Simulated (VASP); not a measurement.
# A single sheet of SrHBrO in VASP, part 2 of 3

Wanted: how a single sheet of SrHBrO relaxes, and what it costs to take an electron out.

VASP 6.6.1; PBE with D3(BJ); plane waves and PAW (Br, Sr_sv, H, O).

So far. Step 3 (Going on with the relaxation): The run ended after 5 ionic steps, 0.001 eV below its first step, once the forces on the free atoms met EDIFFG = -0.03.

## 4. Vacuum level and density of states

A static run writes the electrostatic potential without exchange and correlation (LVHAR), which is flat in the vacuum and gives the level to count from. The dipole correction cancels the field that unlike faces would set up across the vacuum.

Input file INCAR:

```
SYSTEM = SrHBrO
PREC = Normal
ENCUT = 400
EDIFF = 1E-06
NELM = 120
ISMEAR = 0
SIGMA = 0.05
LREAL = .FALSE.
ALGO = Fast
GGA = PE
IVDW = 12
NBANDS = 44
LORBIT = 11
LWAVE = .TRUE.
LCHARG = .TRUE.
IDIPOL = 3
LDIPOL = .TRUE.
DIPOL = 0.5 0.5 0.5
LVHAR = .TRUE.
LVACPOTAV = .TRUE.
LELF = .TRUE.
NEDOS = 1500
```

Input file POSCAR:

```
SrHBrO
1.0
    5.9505773880      0.0000000000      0.0000000000
    4.3689443940      4.0400118980      0.0000000000
    0.0000000000      0.0000000000     19.6503130456
Br Sr H O
2 2 2 2
Direct
    0.4524714482      0.4524714482      0.6183925673
    0.3536875148      0.3536875148      0.3816074327
    0.1545868284      0.1545868284      0.5794045954
    0.6515721346      0.6515721346      0.4205954046
    0.8209011017      0.8209011017      0.5431331239
    0.9852578613      0.9852578613      0.4568668761
    0.7336129908      0.7336129908      0.5363881284
    0.0725459722      0.0725459722      0.4636118716
```

Input file KPOINTS:

```
Automatic mesh
0
Gamma
6 6 1
0 0 0
```

Input file KPOINTS_OPT:

```
Line mode
14
Line-mode
Reciprocal
  0.00000000   0.00000000   0.00000000 GAMMA
  0.28831653  -0.28831653   0.00000000 X

  0.28831653  -0.28831653   0.00000000 X
  0.71168347   0.28831653   0.00000000 A1

  0.71168347   0.28831653   0.00000000 A1
  0.50000000   0.50000000   0.00000000 Y

  0.50000000   0.50000000   0.00000000 Y
  0.00000000   0.00000000   0.00000000 GAMMA
```

PAW data sets: Br, Sr_sv, H and O (PBE family, release 64).

Launch:

```
> mpirun -np 4 vasp_std
```

The program printed:

```text
[banner, memory and clock lines left out]
running    4 mpi-ranks, on    1 nodes
 distrk:  each k-point on    4 cores,    1 groups
 distr:  one band on    1 cores,    4 groups

 POSCAR found type information on POSCAR BrSrH O
 POSCAR found :  4 types and       8 ions
 LDA part: xc-table for (Slater+PW92), standard interpolation
 POSCAR, INCAR and KPOINTS ok, starting setup
 FFT: planning ... GRIDC
 FFT: planning ... GRID_SOFT
 FFT: planning ... GRID
 WAVECAR not read
 entering main loop
       N       E                     dE             d eps       ncg     rms          rms(c)
DAV:   1     0.335388146433E+03    0.33539E+03   -0.16749E+04  1264   0.683E+02
DAV:   2     0.410056162014E+01   -0.33129E+03   -0.31450E+03  1548   0.197E+02
DAV:   3    -0.428884755480E+02   -0.46989E+02   -0.46612E+02  1672   0.674E+01
DAV:   4    -0.442295423165E+02   -0.13411E+01   -0.13319E+01  1632   0.125E+01
DAV:   5    -0.443170133441E+02   -0.87471E-01   -0.87418E-01  1776   0.232E+00    0.231E+01
RMM:   6    -0.390767728187E+02    0.52402E+01   -0.13874E+01  1437   0.105E+01    0.145E+01
RMM:   7    -0.388749411560E+02    0.20183E+00   -0.12574E+00  1593   0.324E+00    0.913E+00
RMM:   8    -0.387850170363E+02    0.89924E-01   -0.53683E-01  1595   0.302E+00    0.280E+00
RMM:   9    -0.387908298982E+02   -0.58129E-02   -0.11097E-01  1853   0.105E+00    0.761E-01
RMM:  10    -0.387939063638E+02   -0.30765E-02   -0.27464E-02  1913   0.495E-01    0.584E-01
RMM:  11    -0.387932536339E+02    0.65273E-03   -0.10579E-02  2013   0.292E-01    0.130E-01
RMM:  12    -0.387942983464E+02   -0.10447E-02   -0.52829E-03  2030   0.196E-01    0.652E-02
RMM:  13    -0.387951313929E+02   -0.83305E-03   -0.19506E-03  2106   0.127E-01    0.825E-02
RMM:  14    -0.387963899065E+02   -0.12585E-02   -0.10569E-03  2060   0.100E-01    0.278E-02
RMM:  15    -0.387967489225E+02   -0.35902E-03   -0.51689E-04  2154   0.632E-02    0.133E-02
RMM:  16    -0.387969295509E+02   -0.18063E-03   -0.26388E-04  2141   0.454E-02    0.151E-02
RMM:  17    -0.387970355374E+02   -0.10599E-03   -0.13452E-04  2123   0.313E-02    0.106E-02
RMM:  18    -0.387972044031E+02   -0.16887E-03   -0.81206E-05  2088   0.246E-02    0.616E-03
RMM:  19    -0.387972771707E+02   -0.72768E-04   -0.44157E-05  1999   0.172E-02    0.587E-03
RMM:  20    -0.387973582263E+02   -0.81056E-04   -0.25759E-05  1999   0.134E-02    0.174E-03
RMM:  21    -0.387973792155E+02   -0.20989E-04   -0.14655E-05  1796   0.978E-03    0.139E-03
RMM:  22    -0.387973880022E+02   -0.87867E-05   -0.85796E-06  1674   0.735E-03    0.125E-03
RMM:  23    -0.387973908510E+02   -0.28488E-05   -0.50632E-06  1544   0.555E-03    0.122E-03
RMM:  24    -0.387973918937E+02   -0.10427E-05   -0.31387E-06  1503   0.432E-03    0.110E-03
RMM:  25    -0.387973924848E+02   -0.59110E-06   -0.20094E-06  1461   0.336E-03
|                                                                             |
|           W    W    AA    RRRRR   N    N  II  N    N   GGGG   !!!           |
|           W    W   A  A   R    R  NN   N  II  NN   N  G    G  !!!           |
|           W    W  A    A  R    R  N N  N  II  N N  N  G       !!!           |
|           W WW W  AAAAAA  RRRRR   N  N N  II  N  N N  G  GGG   !            |
|           WW  WW  A    A  R   R   N   NN  II  N   NN  G    G                |
|           W    W  A    A  R    R  N    N  II  N    N   GGGG   !!!           |
|                                                                             |
|     Did not find any points to average over, which means that no vacuum     |
|     field-free region was found. Please increase the size of  your cell     |
|     in the dimension of the dipole correction to obtain accurate            |
|     workfunction values.                                                    |
|                                                                             |

   1 F= -.39662299E+02 E0= -.39662299E+02  d E =-.117486E-10
 Start KPOINTS_OPT (optional k-point list driver)
k-point batch [1-13\56]
       N       E                     dE             ncg
DAV:   1    -0.402604642233E+04   -0.11097E+05     1232
DAV:   2    -0.796629085468E+04   -0.39402E+04     1564
DAV:   3    -0.855682787794E+04   -0.59054E+03     1696
DAV:   4    -0.857574060273E+04   -0.18913E+02     1704
DAV:   5    -0.857672676413E+04   -0.98616E+00     1792
DAV:   6    -0.857674173990E+04   -0.14976E-01     1632
DAV:   7    -0.857674208847E+04   -0.34856E-03     1808
DAV:   8    -0.857674209473E+04   -0.62626E-05     1616
DAV:   9    -0.857674209486E+04   -0.13101E-06     1144
[...]
k-point batch [53-56\56]
       N       E                     dE             ncg
DAV:   1     0.229090672132E+04   -0.13965E+04      368
DAV:   2     0.105381756619E+04   -0.12371E+04      476
DAV:   3     0.858617114516E+03   -0.19520E+03      484
DAV:   4     0.851979637652E+03   -0.66375E+01      544
DAV:   5     0.851592756408E+03   -0.38688E+00      520
DAV:   6     0.851586617782E+03   -0.61386E-02      528
DAV:   7     0.851586476327E+03   -0.14146E-03      552
DAV:   8     0.851586473817E+03   -0.25098E-05      504
DAV:   9     0.851586473777E+03   -0.40268E-07      320
 writing wavefunctions
```

It took 2.2 min on 4 MPI ranks of Intel Xeon Platinum 8488C (Sapphire Rapids), shared host; peak memory 1.1 GiB; 8.9 min of CPU time.

Parts of OUTCAR (step 4):

```text
 Found     13 irreducible k-points:

   k-points           NKPTS =     13   k-points in BZ     NKDIM =     13   number of bands    NBANDS=     44

   NELECT =      48.0000    total number of electrons

 E-fermi :  -3.9170

 k-point     1 :       0.0000    0.0000    0.0000
  band No.  band energies     occupation
    ...
     20      -4.8640      2.00000
     21      -4.7456      2.00000
     22      -4.4426      2.00000
     23      -4.3179      2.00000
     24      -4.1292      2.00000
     25      -0.0281      0.00000
     26       0.7133      0.00000
     27       1.8272      0.00000
     28       2.1516      0.00000
     29       2.2495      0.00000
    ...

 k-point     2 :       0.1667    0.0000    0.0000
  band No.  band energies     occupation
    ...
     20      -4.8208      2.00000
     21      -4.6881      2.00000
     22      -4.5548      2.00000
     23      -4.3943      2.00000
     24      -4.3718      2.00000
     25       0.4264      0.00000
     26       0.9982      0.00000
     27       1.9966      0.00000
     28       2.2496      0.00000
     29       2.3840      0.00000
    ...

 Edisp (eV)   -0.86491

  Total      -4.23481    -3.18682    -1.43721    -0.48455    -0.05643    -0.14415
  in kB     -14.36261   -10.80828    -4.87438    -1.64337    -0.19139    -0.48888
  external pressure =      -10.02 kB  Pullay stress =        0.00 kB

 POSITION                                       TOTAL-FORCE (eV/Angst)
 -----------------------------------------------------------------------------------
      4.66929      1.82799     12.15161        -0.025494     -0.009981      0.001374
      3.64989      1.42890      7.49871         0.025494      0.009981     -0.001374
      1.59526      0.62453     11.38548        -0.006179     -0.002419      0.001231
      6.72391      2.63236      8.26483         0.006179      0.002419     -0.001231
      8.47131      3.31645     10.67274        -0.001224     -0.000479      0.024414
     10.16739      3.98045      8.97758         0.001224      0.000479     -0.024414
      7.57054      2.96381     10.54019        -0.017944     -0.007025      0.012832
      0.74864      0.29309      9.11012         0.017944      0.007025     -0.012832
 -----------------------------------------------------------------------------------
    total drift:                                0.000173      0.000068     -0.000075

  FREE ENERGIE OF THE ION-ELECTRON SYSTEM (eV)
  ---------------------------------------------------
  free  energy   TOTEN  =       -39.6622987001 eV

  energy  without entropy=      -39.6622987001  energy(sigma->0) =      -39.66229870

 vacuum level on the upper side and lower side of the slab         2.066         2.066

 total charge
# of ion       s       p       d       tot
------------------------------------------
    1        1.600   3.283   0.002   4.885
    2        1.600   3.283   0.002   4.885
    3        2.004   5.771   0.193   7.968
    4        2.004   5.771   0.193   7.968
    5        0.617   0.116   0.000   0.733
    6        0.617   0.116   0.000   0.733
    7        1.580   3.577   0.000   5.158
    8        1.580   3.577   0.000   5.158
--------------------------------------------------
tot         11.603  25.496   0.389  37.489

[... 8 parts as in an earlier step ...]

[... 6 further parts left out ...]
```

This step gave:

| Item | Value |
| --- | --- |
| electronic cycles | 25 |
| Fermi energy | -3.917 eV |
| least gap on mesh and path | 4.101 eV |
| least direct gap on mesh and path | 4.101 eV |
| dipole moment | 0, 0, -3.00e-6 e·Å |
| vacuum levels | 2.066, 2.066 eV |
| ionisation potentials of the upper and lower face | 6.195, 6.195 eV |
| electron affinities of the upper and lower face | 2.094, 2.094 eV |

The electronic bands at the labelled points (eV, zero at the valence-band top; v1 is the highest filled band, c1 the lowest empty one):

```csv
point,v4,v3,v2,v1,c1,c2,c3,c4
Γ,-0.62,-0.31,-0.19,0.00,4.10,4.84,5.96,6.28
0.54 of the way,-0.72,-0.56,-0.28,-0.28,5.18,5.56,6.31,6.31
X,-0.65,-0.58,-0.26,-0.22,5.85,5.95,6.14,6.28
0.46 of the way,-0.67,-0.61,-0.25,-0.24,5.82,5.98,6.03,6.13
A1,-0.65,-0.58,-0.26,-0.22,5.85,5.95,6.14,6.28
0.46 of the way,-0.53,-0.51,-0.31,-0.24,5.57,5.58,6.07,6.49
Y,-0.30,-0.24,-0.23,-0.20,5.40,5.42,5.53,6.09
0.46 of the way,-0.41,-0.27,-0.21,-0.10,4.75,5.19,5.72,6.13
Γ,-0.62,-0.31,-0.19,0.00,4.10,4.84,5.96,6.28
```

Of the projections kept (Br, Sr, H, O), the largest for each band there; the rest of the weight can lie on other orbitals:

```csv
point,v4,v3,v2,v1,c1,c2,c3,c4
Γ,Br 0.87,Br 0.86,Br 0.90,Br 0.71,Sr 0.41,Sr 0.38,Br 0.44,Sr 0.81
X,Br 0.60,Br 0.52,Br 0.74,Br 0.98,Sr 0.78,Sr 0.81,Sr 0.84,Sr 0.54
A1,Br 0.60,Br 0.52,Br 0.74,Br 0.98,Sr 0.78,Sr 0.81,Sr 0.84,Sr 0.54
Y,Br 0.95,Br 0.61,Br 0.98,Br 0.97,Sr 0.54,Sr 0.72,Sr 0.65,Sr 0.61
Γ,Br 0.87,Br 0.86,Br 0.90,Br 0.71,Sr 0.41,Sr 0.38,Br 0.44,Sr 0.81
```

The density of states has structure finer than the step of the table below, so its rows give means over 1 eV, whole bins alone (the curve runs from -12.0 to 12.1 eV). Peaks (eV: height): total -1.1: 20.7, -0.6: 18.9, -0.2: 34.5, 6.3: 16.0; Br p -1.1: 2.91, -0.7: 7.16, -0.2: 17.2; Sr d 6.3: 4.04, 7.0: 3.47, 7.7: 4.25, 8.7: 4.23; H s -4.6: 1.88, -4.4: 2.24; O p -4.6: 5.13, -4.4: 6.39, -1.1: 9.04, -0.6: 4.09.

Density of states against energy, zero at the valence-band top; means over each step; values in states/eV/cell:

```csv
energy (eV),total,Br p,Sr d,H s,O p
-6,0,0,0,0,0
-5,2.10,0.0106,0.0234,0.377,1.03
-4,1.88,0.00952,0.0242,0.340,0.968
-3,0,0,0,0,0
-2,1.52,0.253,0.0233,0.00132,0.555
-1,12.6,3.34,0.264,0.0152,3.87
0,5.94,2.96,0.0385,0.00239,0.592
1,0,0,0,0,0
2,0,0,0,0,0
3,0,0,0,0,0
4,0.182,0.00232,0.00115,4.0e-4,0.00213
5,1.96,0.0597,0.0868,0.00270,0.0335
6,6.69,0.143,1.24,0.0323,0.212
7,9.34,0.197,2.37,0.0334,0.188
8,9.46,0.207,2.29,0.0315,0.120
9,9.53,0.337,2.32,0.0275,0.287
10,2.66,0.0946,0.483,0.0193,0.130
11,0.0980,0.00163,0.0174,1.0e-4,0.0107
```

The planar average of the electrostatic potential oscillates, so the rows of the table below give means over windows of 0.5 Å about each position, cut where the curve ends. Its maxima inside the range that stand out by 2 % of the span (Å: eV): 8.49: 0.0165, 9.82: 4.51, 11.16: 0.0164. Its minima: 7.78: -3.39, 8.90: -0.656, 10.75: -0.656, 11.87: -3.39.

Zero at the Fermi level. The planar average of the electrostatic potential by height; means over each step:

height (Å), planar average of the electrostatic potential (eV) and a bar from the least value:
```
      0.0       5.98 ##############################
      0.5       5.98 ##############################
      1.0       5.98 ##############################
      1.5       5.98 ##############################
      2.0       5.98 ##############################
      2.5       5.98 ##############################
      3.0       5.98 ##############################
      3.5       5.98 ##############################
      4.0       5.98 ##############################
      4.5       5.98 ##############################
      5.0       5.96 ##############################
      5.5       5.90 ##############################
      6.0       5.63 #############################
      6.5       4.48 #########################
      7.0       0.49 ############
      7.5      -2.78 #
      8.0      -2.49 ##
      8.5      -0.30 #########
      9.0      -0.22 ##########
      9.5       2.80 ####################
     10.0       3.71 #######################
     10.5       0.38 ############
     11.0      -0.29 #########
     11.5      -1.68 #####
     12.0      -3.12 
     12.5      -0.80 ########
     13.0       3.59 ######################
     13.5       5.43 ############################
     14.0       5.85 ##############################
     14.5       5.95 ##############################
     15.0       5.98 ##############################
     15.5       5.98 ##############################
     16.0       5.98 ##############################
     16.5       5.98 ##############################
     17.0       5.98 ##############################
     17.5       5.98 ##############################
     18.0       5.98 ##############################
     18.5       5.98 ##############################
     19.0       5.98 ##############################
     19.5       5.98 ##############################
```

Density of states in the PAW spheres, an atom over height of the layer and energy from the Fermi level.

Ten even steps from '_' (0.00 states/eV) to '@' (3.16 states/eV), each cell a mean:
```
________________
________________
%%____....____%%
@@____----____@@
==____++++____==
::____####____::
______::::______
________________
________________
________________
________________
________________
________________
____::****::____
______....______
________________
________________
________________
________________
________________
________________
________________
```
Columns: height of the layer (Å) from 7.5 to 12.2 (not evenly spaced); rows upwards: energy from the Fermi level (eV) from -7.9 to 0.5.

Valence density in the ca plane at fractional y = 0.073, with atoms of O within 0.2 Å of it. It is the smooth field of the valence electrons, not physical close to the nuclei.

Ten steps, logarithmic in the rise over the least value, from '0' (0.0 e/Å³) to '9' (7.1 e/Å³), each cell a mean:
```
00000000000000000001357642100110000000000000
00000000000000000001234321000111000000000000
00000000000000000000112110000111100000000000
00000000000000000111110000001111110000000000
00000000000000011222110000001111110000000000
00000000000000012333210000011111100000000000
00000000000000012343210000111111000000000000
00000000000000012333210001111100000000000000
00000000000000012332210001111110000000000000
00000000000000001222110001133331000000000000
00000000000000000111111111356653100000000000
00000000000000000001122212467775200000000000
00000000000000000001245533478875200000000000
00000000000000000002478863467764100000000000
00000000000000000002589974345542100000000000
00000000000000000002479863222221000000000000
```
Columns run along c (16.0 Å, from fractional 0.05 to 0.87 of the cell), rows up along a (6.0 Å). Atoms in or near the plane, at fractional coordinates: O at (0.46, 0.07).

ELF in the ca plane at fractional y = 0.073, with atoms of O within 0.2 Å of it. It is the smooth field of the valence electrons, not physical close to the nuclei.

Ten even steps from '0' (0.00) to '9' (0.86), each cell a mean:
```
00000000000000000201259986300000000020000000
00000000000000000110038984103112221310000000
00000000000000000431015652001345544300000000
00000000000000004655312310000245655400000000
00000000000000445677653100001135665423000000
00000000000000557899874200110013554321000000
00000000000000467999985201430001334410000000
00000000000000378999975203431000124200000000
00000000000000267888643113410000002000000000
00000000000000036664313222102454100000000000
00000000000000014421002310037998620200000000
00000000000000001310013531069889840000000000
00000000000000000111258885169889840000000000
00000000000000000023699898349999720000000000
00000000000000000004798579526887300000000000
00000000000000000013578788511331000020000000
```
Columns run along c (16.0 Å, from fractional 0.03 to 0.85 of the cell), rows up along a (6.0 Å). Atoms in or near the plane, at fractional coordinates: O at (0.46, 0.07).

Electrostatic potential energy in the ca plane at fractional y = 0.073, with atoms of O within 0.2 Å of it. With pseudopotentials it is smooth inside the atoms' cores, unlike the true potential.

Ten even steps from '0' (-17 eV) to '9' (2 eV), each cell a mean:
```
99999999999997215898877889999999999999999999
99999999999997447999989999999999999999999999
99999999999998778999999999999999999999999999
99999999999999989999999999999999999999999999
99999999999999999999999999999999999999999999
99999999998889999999999999999999999999999999
99999999987789999999999999999999999999999999
99999999987788999999888899999999999999999999
99999999988788899998777788999999999999999999
99999999998888889886433567899999999999999999
99999999998888888863100257889999999999999999
99999999998888998851000036789999999999999999
99999999999999767751000036789999999999999999
99999999999997101762000046889999999999999999
99999999999994000574211357899999999999999999
99999999999996000787555678999999999999999999
```
Columns run along c (16.0 Å, from fractional 0.19 to 1.00 of the cell; values clipped at the 3rd and 97th percentile), rows up along a (6.0 Å). Atoms in or near the plane, at fractional coordinates: O at (0.46, 0.07).

The map of layer states is cut here 0.5 eV above the Fermi level, so it leaves out the states above that.

The vacuum level lies 6.20 eV above the highest filled level at the upper face; both faces agree, as the slab has next to no dipole.

The program found no field-free point at its default tolerance, but its printed level agrees with the flat part of the planar average.

(Continued in part 3 of 3.)

[Lines on the potential files, build, host, timing and source positions are cut from VASP's logs without a mark.]

[Logs are printed without paths, hosts, clocks, repeated set-up lines and the standing remarks that a program may print on its own settings, such as how far it seeks lower states.]

[Hosts, paths, dates, database ids (printed as entryN), source tags and the programs' standing remarks are cut or masked in the printed files.]

[Runs that stopped without an error message from VASP are left out.]

[In band tables of VASP the shares of atoms and orbitals are scaled to a sum of 1 inside the atoms' spheres.]
